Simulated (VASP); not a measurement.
# YSb (I4/mmm) in VASP: a series of runs, part 2 of 2

VASP 6.6.1. Earlier steps stand in the parts before.

## 3. Single point, r2SCAN (strain -0.050 along x and y, +0.050 along z)

Input file POSCAR:

```
YSb
1.0
    0.0000000000      2.9402500000      3.2497500000
    2.9402500000      0.0000000000      3.2497500000
    2.9402500000      2.9402500000      0.0000000000
Y Sb
1 1
Direct
    0.5000000000      0.5000000000      0.5000000000
    0.0000000000      0.0000000000      0.0000000000
```

Input file INCAR.step1:

```
SYSTEM = YSb
PREC = Accurate ; ENCUT = 520
ISMEAR = 0 ; SIGMA = 0.15
LREAL = .False. ; LASPH = .True.
NELM = 100 ; NBANDS = 15
GGA = PE ; ALGO = Normal
EDIFF = 1E-4 ; LWAVE = .True.
LCHARG = .False.
```

Input file INCAR.step2:

```
SYSTEM = YSb
PREC = Accurate ; ENCUT = 520
EDIFF = 1E-6 ; ISMEAR = 0
SIGMA = 0.15 ; LREAL = .False.
LASPH = .True. ; NELM = 100
ALGO = Normal ; ISIF = 2
LWAVE = .False. ; LCHARG = .False.
METAGGA = R2SCAN ; LMIXTAU = .True.
NBANDS = 15 ; ISTART = 1
```

Input file KPOINTS:

```
Automatic mesh
0
Gamma
  14 14 14
  0 0 0
```

Potentials or basis: VASP PAW PBE potentials, release 64 (Y_sv, Sb).

Started as:

```console
> cat potpaw_PBE.64/Y_sv/POTCAR potpaw_PBE.64/Sb/POTCAR > POTCAR
> cp INCAR.step1 INCAR
> mpirun -np 1 vasp_std > vasp.out
> cp INCAR.step2 INCAR
> mpirun -np 1 vasp_std > vasp.out
```

OUTCAR:

```text
SYSTEM = YSb
   PREC = Accurate
   ENCUT = 520
   EDIFF = 1E-6
   ISMEAR = 0
   LREAL = .False.
   LASPH = .True.
   NELM = 100
   ISIF = 2
   METAGGA = R2SCAN
   ISTART = 1

 ion  position               nearest neighbor table
   1  0.500  0.500  0.500-   2 2.94   2 2.94   2 2.94   2 2.94   2 3.25   2 3.25
   2  0.000  0.000  0.000-   1 2.94   1 2.94   1 2.94   1 2.94   1 3.25   1 3.25

  LATTYP: Found a body centered tetragonal cell.
 ALAT       =     4.1581414268
 C/A-ratio  =     1.5630781479

  Lattice vectors:

 A1 = (  -2.9402500000,   0.0000000000,   3.2497500000)
 A2 = (   2.9402500000,   0.0000000000,   3.2497500000)
 A3 = (   0.0000000000,   2.9402500000,  -3.2497500000)

Analysis of symmetry for initial positions (statically):
=====================================================================
 Subroutine PRICEL returns:
 Original cell was already a primitive cell.

 Routine SETGRP: Setting up the symmetry group for a
 body centered tetragonal supercell.

 Subroutine GETGRP returns: Found 16 space group operations
 (whereof 16 operations were pure point group operations)
 out of a pool of 16 trial point group operations.

The static configuration has the point symmetry D_4h.

Analysis of symmetry for dynamics (positions and initial velocities):
=====================================================================
 Subroutine PRICEL returns:
 Original cell was already a primitive cell.

 Routine SETGRP: Setting up the symmetry group for a
 body centered tetragonal supercell.

 Subroutine GETGRP returns: Found 16 space group operations
 (whereof 16 operations were pure point group operations)
 out of a pool of 16 trial point group operations.

The dynamic configuration has the point symmetry D_4h.

 Subroutine INISYM returns: Found 16 space group operations
 (whereof 16 operations are pure point group operations),
 and found     1 'primitive' translations

----------------------------------------------------------------------------------------

                                     Primitive cell

  volume of cell :      56.1886
[... 115 lines left out ...]
   LHFCALC =     F    Hartree Fock is set to
   AEXX    =    0.0000 exact exchange contribution
   IVDW    =     0    specifies the selected vdW correction
   LEPSILON=     F    determine dielectric tensor
   LRPA    =     F    only Hartree local field effects (RPA)
 non-spin polarized calculation
 Gauss-broadening in eV      SIGMA  =   0.15
  energy-cutoff  :      520.00
  volume of cell :       56.19
 maximum number of plane-waves:      1528
 NGX is ok and might be reduce to    36
   NGX = 17   NGY = 17   NGZ = 15

 number of electron      16.0000000 magnetization

 Free energy of the ion-electron system (eV)
  ---------------------------------------------------
  ext. energy  EPLUGINS =         0.00000000
  ---------------------------------------------------
  free energy    TOTEN  =       -48.55809053 eV

  energy without entropy =      -48.55527512  energy(sigma->0) =      -48.55668283

 E-fermi :   5.6354     XC(G=0): -10.3850

 val. band max:        5.5754406697   @ k =   0.0714   0.0000   0.0000
 cond. band min:       5.6610574579   @ k =  -0.4286   0.0714   0.5000
 fundamental gap:      0.0856167881
 Fermi energy:         5.6353669862

 k-point     1 :       0.0000    0.0000    0.0000
  band No.  band energies     occupation
      1     -38.6537      2.00000
      2     -18.0104      2.00000
      3     -17.9724      2.00000
      4     -17.9724      2.00000
      5      -4.9697      2.00000
      6       6.1157      0.00001
      7       6.3940      0.00000
      8       6.4131      0.00000
      9       6.4131      0.00000
     10       7.0191      0.00000
     11       7.1453      0.00000
     12       7.1453      0.00000
     13       7.6871      0.00000
     14      11.0894      0.00000
[... 401 lines left out ...]
      2     -18.0555      2.00000
      3     -17.9963      2.00000
      4     -17.9791      2.00000
      5      -4.3275      2.00000
      6       3.0045      2.00000
      7       4.3992      2.00000
      8       4.9140      2.00000
      9       6.7180      0.00000
     10       8.1471      0.00000
     11       8.4928      0.00000
     12       9.4817      0.00000
     13      10.6352      0.00000
     14      12.5232      0.00000
     15      13.4571      0.00000

 [... further k-points ...]
[... 5 lines left out ...]
  --------------------------------------------------------------------------------------
  -------------------------------------------------------------------------------------
  Total        3.9637980      3.9637980     -1.3061993      0.0000000      0.0000000      0.0000000
  in kB      113.0247693    113.0247693    -37.2453077      0.0000000      0.0000000      0.0000000
  external PRESSURE =      62.9347436 kB  Pullay stress =       0.0000000 kB

 VOLUME and BASIS-vectors are now :
 -----------------------------------------------------------------------------
  energy-cutoff  :      520.00
  volume of cell :       56.19
      direct lattice vectors                 reciprocal lattice vectors
     0.000000000  2.940250000  3.249750000    -0.170053567  0.170053567  0.153857989
     2.940250000  0.000000000  3.249750000     0.170053567 -0.170053567  0.153857989
     2.940250000  2.940250000  0.000000000     0.170053567  0.170053567 -0.153857989

 POSITION                                       TOTAL-FORCE (eV/Angst)
 -----------------------------------------------------------------------------------
      2.94025      2.94025      3.24975        -0.000000      0.000000      0.000000
      0.00000      0.00000      0.00000         0.000000     -0.000000      0.000000
 -----------------------------------------------------------------------------------
    total drift:                                0.000000      0.000000      0.000000

  FREE ENERGIE OF THE ION-ELECTRON SYSTEM (eV)
  ---------------------------------------------------
  free  energy   TOTEN  =       -48.5580905316 eV

  energy  without entropy=      -48.5552751192  energy(sigma->0) =      -48.55668283
```

OUTCAR.step1:

```text
SYSTEM = YSb
   PREC = Accurate
   ENCUT = 520
   ISMEAR = 0
   LREAL = .False.
   LASPH = .True.
[... 655 lines left out ...]
      2.94025      2.94025      3.24975        -0.000000      0.000000      0.000000
      0.00000      0.00000      0.00000         0.000000      0.000000      0.000000
 -----------------------------------------------------------------------------------
    total drift:                                0.000000      0.000000      0.000000

  FREE ENERGIE OF THE ION-ELECTRON SYSTEM (eV)
  ---------------------------------------------------
  free  energy   TOTEN  =       -12.7003967684 eV

  energy  without entropy=      -12.6968880965  energy(sigma->0) =      -12.69864243
```

Run time: 13 min. Hardware: 1 thread of Intel Xeon Platinum 8375C at 2.90GHz (Ice Lake), shared host; peak memory 0.41 GiB.

Results:

- Free energy: -48.5581 eV
- Pressure: 6.3 GPa
- Band gap on the k mesh: zero (bands 8 and 9 overlap by 1.25 eV)

Caveat: the cell differs from its parent crystal (strain -0.050 along x and y, +0.050 along z); the stress differs along the axes, from -4 to 11 GPa; the PAW data sets were made with another functional, which shifts forces and pressure a little; spin-orbit coupling is left out, which moves the levels of the heavy elements.

## 4. Single point, r2SCAN (strain +0.000 along x and y, -0.050 along z)

Input file POSCAR:

```
YSb
1.0
    0.0000000000      3.0950000000      2.9402500000
    3.0950000000      0.0000000000      2.9402500000
    3.0950000000      3.0950000000      0.0000000000
Y Sb
1 1
Direct
    0.5000000000      0.5000000000      0.5000000000
    0.0000000000      0.0000000000      0.0000000000
```

Input file INCAR.step1:

```
  ALGO = Normal
  EDIFF = 1E-4
  ENCUT = 520
  GGA = PE
  ISMEAR = 0
  LASPH = T
  LCHARG = F
  LREAL = F
  LWAVE = T
  NBANDS = 15
  NELM = 100
  PREC = Accurate
  SIGMA = 0.15
```

Input file INCAR.step2:

```
  ALGO = Normal
  EDIFF = 1E-6
  ENCUT = 520
  ISIF = 2
  ISMEAR = 0
  ISTART = 1
  LASPH = T
  LCHARG = T
  LELF = T
  LMIXTAU = T
  LREAL = F
  LVHAR = T
  LWAVE = F
  METAGGA = R2SCAN
  NBANDS = 15
  NELM = 100
  PREC = Accurate
  SIGMA = 0.15
```

Input file KPOINTS:

```
k-points
0
Gamma
  14 14 14
```

Started as:

```console
> cat potpaw_PBE.64/Y_sv/POTCAR potpaw_PBE.64/Sb/POTCAR > POTCAR
> cp INCAR.step1 INCAR
> mpirun -np 1 vasp_std > vasp.out
> cp INCAR.step2 INCAR
> mpirun -np 1 vasp_std > vasp.out
```

It took 13 min on 1 thread of Intel Xeon Platinum 8375C at 2.90GHz (Ice Lake), shared host; peak memory 0.39 GiB.

It converged, with:

```
Free energy            : -48.6895 eV
Pressure               : 4.9 GPa
Band gap on the k mesh : zero (bands 8 and 9 overlap by 1.22 eV)
```

Stress tensor (GPa, compression positive):
```
 1.69  0.00  0.00
 0.00  1.69  0.00
 0.00  0.00 11.34
```

Levels at points of the mesh, in eV from the Fermi level:
```csv
k point,band 6,band 7,band 8,band 9,band 10,band 11
"(0.00, 0.00, 0.00)",0.63,0.63,0.78,1.13,1.13,1.51
"(0.50, 0.00, 0.00)",-4.60,-2.12,-2.07,3.22,3.37,3.67
"(0.50, 0.50, 0.00)",-3.05,-1.15,-1.15,-0.43,2.83,3.50
"(0.50, 0.00, 0.50)",-3.35,-0.84,-0.79,-0.43,2.65,3.58
```

Caveat: the cell differs from its parent crystal (strain +0.000 along x and y, -0.050 along z); the stress differs along the axes, from 2 to 11 GPa; the PAW data sets were made with another functional, which shifts forces and pressure a little; spin-orbit coupling is left out, which moves the levels of the heavy elements.

## 5. Overview

| cell | gap on the mesh (eV) | pressure (GPa) |
| --- | --- | --- |
| a = 4.325, b = 4.325, c = 4.158 Å, angles 61.3, 61.3, 57.5°, 2 atoms | none | 7.7 |
| a = 4.382, b = 4.382, c = 4.158 Å, angles 61.7, 61.7, 56.6°, 2 atoms | none | 6.3 |
| a = 4.269, b = 4.269, c = 4.377 Å, angles 59.2, 59.2, 61.7°, 2 atoms | none | 4.9 |

Alike in all rows: task single point; level r2SCAN; potentials or basis VASP PAW PBE potentials, release 64 (Y_sv, Sb); no spin polarisation; k mesh 14 × 14 × 14; cutoff (eV) 520; smearing gaussian 0.15 eV.

Caveats: the PAW data sets were made with another functional, which shifts forces and pressure a little; spin-orbit coupling is left out, which moves the levels of the heavy elements; the stress differs along the axes, from -1 to 12 GPa (at least some runs); the stress differs along the axes, from -4 to 11 GPa (at least some runs); the stress differs along the axes, from 2 to 11 GPa (at least some runs).

Absolute energies hang on the potentials; compare differences alone.

The gap in the log of VASP goes by the Fermi energy; the results here count the filled bands.